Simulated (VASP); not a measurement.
## ZnAg2SnS4: density of states with PW91

Crystal: ZnAg2SnS4.

```xyz
8
Lattice="-2.7889 2.7889 6.0832 2.7889 -2.7889 6.0832 2.7889 2.7889 -6.0832" Properties=species:S:1:pos:R:3 pbc="T T T"
Sn    0.0000    0.0000    6.0832
Ag    2.7889    0.0000    3.0416
Ag    0.0000    2.7889    3.0416
Zn    0.0000    0.0000    0.0000
S     1.4239    1.4239    7.4921
S     1.3650    1.3650    1.4089
S     1.4239   -1.4239    4.6743
S    -1.4239    1.4239    4.6743
```

The cell comes from a database or a generator and needn't be the stable form of this composition.

| Property | Result |
| --- | --- |
| Program | VASP 6.6.1 |
| Task | density of states |
| Functional | PW91 |
| Potentials or basis | VASP PAW PBE potentials, release 64 (Sn_d, Ag, Zn, S) |
| Cutoff | 520 eV |
| k mesh | 7 × 7 × 7 |
| Occupations | fermi-dirac, width 0.02 eV |
| Spin | no spin polarisation |
| Further INCAR settings | ALGO = Normal; EDIFF = 1.00e-06 |

```json
{"Pressure": "-0.3 GPa", "Largest force": "0.023 eV/Å", "Band gap on the k mesh": "0.19 eV, direct", "Valence electrons inside the program's atomic spheres": "Sn 12.24; Ag 9.83; Zn 10.72; S 3.69"}
```

Forces on the atoms (eV/Å):
```
Sn   0.000  0.000  0.000
Ag   0.000  0.000  0.000
Ag   0.000  0.000  0.000
Zn   0.000  0.000  0.000
S    0.015  0.015  0.009
S   -0.015 -0.015  0.009
S    0.015 -0.015 -0.009
S   -0.015  0.015 -0.009
```

Levels at points of the mesh, in eV from the valence-band top:
| k point | band 32 | band 33 | band 34 | band 35 | band 36 | band 37 | band 38 | band 39 | band 40 | band 41 |
| --- | --- | --- | --- | --- | --- | --- | --- | --- | --- | --- |
| (0.00, 0.00, 0.00) | -2.15 | -2.14 | -0.58 | 0.00 | 0.00 | 0.19 | 2.57 | 3.20 | 4.06 | 4.06 |

States per cell in windows of 0.5 eV (zero at the valence-band top; states under -8 eV left out):
| from (eV) | total | Zn4_d | Ag2_d | Ag3_d | S5_p | S6_p | S7_p |
| --- | --- | --- | --- | --- | --- | --- | --- |
| -8.0 | 0.02 | 0.00 | 0.00 | 0.00 | 0.00 | 0.00 | 0.00 |
| -7.5 | 1.95 | 0.35 | 0.02 | 0.02 | 0.07 | 0.07 | 0.07 |
| -7.0 | 4.99 | 4.49 | 0.01 | 0.01 | 0.03 | 0.03 | 0.03 |
| -6.5 | 4.95 | 4.26 | 0.02 | 0.02 | 0.03 | 0.03 | 0.03 |
| -6.0 | 0.02 | 0.00 | 0.00 | 0.00 | 0.00 | 0.00 | 0.00 |
| -5.5 | 1.36 | 0.01 | 0.07 | 0.07 | 0.09 | 0.09 | 0.09 |
| -5.0 | 2.07 | 0.02 | 0.18 | 0.18 | 0.14 | 0.14 | 0.14 |
| -4.5 | 3.88 | 0.06 | 0.59 | 0.59 | 0.24 | 0.24 | 0.24 |
| -4.0 | 8.99 | 0.11 | 2.21 | 2.21 | 0.44 | 0.44 | 0.44 |
| -3.5 | 4.60 | 0.11 | 1.20 | 1.20 | 0.19 | 0.19 | 0.19 |
| -3.0 | 5.74 | 0.06 | 2.05 | 2.05 | 0.12 | 0.12 | 0.12 |
| -2.5 | 3.19 | 0.06 | 0.72 | 0.72 | 0.16 | 0.16 | 0.16 |
| -2.0 | 4.11 | 0.04 | 0.84 | 0.84 | 0.22 | 0.22 | 0.22 |
| -1.5 | 3.02 | 0.04 | 0.54 | 0.54 | 0.20 | 0.20 | 0.20 |
| -1.0 | 2.28 | 0.02 | 0.36 | 0.36 | 0.18 | 0.18 | 0.18 |
| -0.5 | 2.30 | 0.02 | 0.33 | 0.33 | 0.21 | 0.21 | 0.21 |
| 0.0 | 0.02 | 0.00 | 0.00 | 0.00 | 0.00 | 0.00 | 0.00 |
| 0.5 | 0.12 | 0.00 | 0.00 | 0.00 | 0.01 | 0.01 | 0.01 |
| 1.0 | 1.08 | 0.01 | 0.02 | 0.02 | 0.08 | 0.08 | 0.08 |
| 1.5 | 0.76 | 0.00 | 0.01 | 0.01 | 0.07 | 0.07 | 0.07 |
| 2.0 | 0.05 | 0.00 | 0.00 | 0.00 | 0.00 | 0.00 | 0.00 |
| 2.5 | 0.76 | 0.00 | 0.01 | 0.01 | 0.01 | 0.01 | 0.01 |
| 3.0 | 2.15 | 0.01 | 0.03 | 0.03 | 0.06 | 0.06 | 0.06 |
| 3.5 | 2.66 | 0.01 | 0.03 | 0.03 | 0.07 | 0.07 | 0.07 |
| 4.0 | 1.83 | 0.01 | 0.02 | 0.02 | 0.07 | 0.07 | 0.07 |
| 4.5 | 2.47 | 0.02 | 0.02 | 0.02 | 0.09 | 0.09 | 0.09 |
| 5.0 | 1.91 | 0.01 | 0.01 | 0.01 | 0.08 | 0.08 | 0.08 |
| 5.5 | 0.03 | 0.00 | 0.00 | 0.00 | 0.00 | 0.00 | 0.00 |
| 6.0 | 0.00 | 0.00 | 0.00 | 0.00 | 0.00 | 0.00 | 0.00 |
| 6.5 | 0.00 | 0.00 | 0.00 | 0.00 | 0.00 | 0.00 | 0.00 |

Wall time 8.1 min on 1 thread of Intel(R) Xeon(R) Platinum 8488C (Sapphire Rapids), on a shared host, peak memory 0.62 GiB.

Caveat: the PAW data sets were made with another functional, which shifts forces and pressure a little; spin-orbit coupling is left out, which moves the levels of the heavy elements; an odd mesh through Γ misses points on the zone boundary, where band edges often lie.
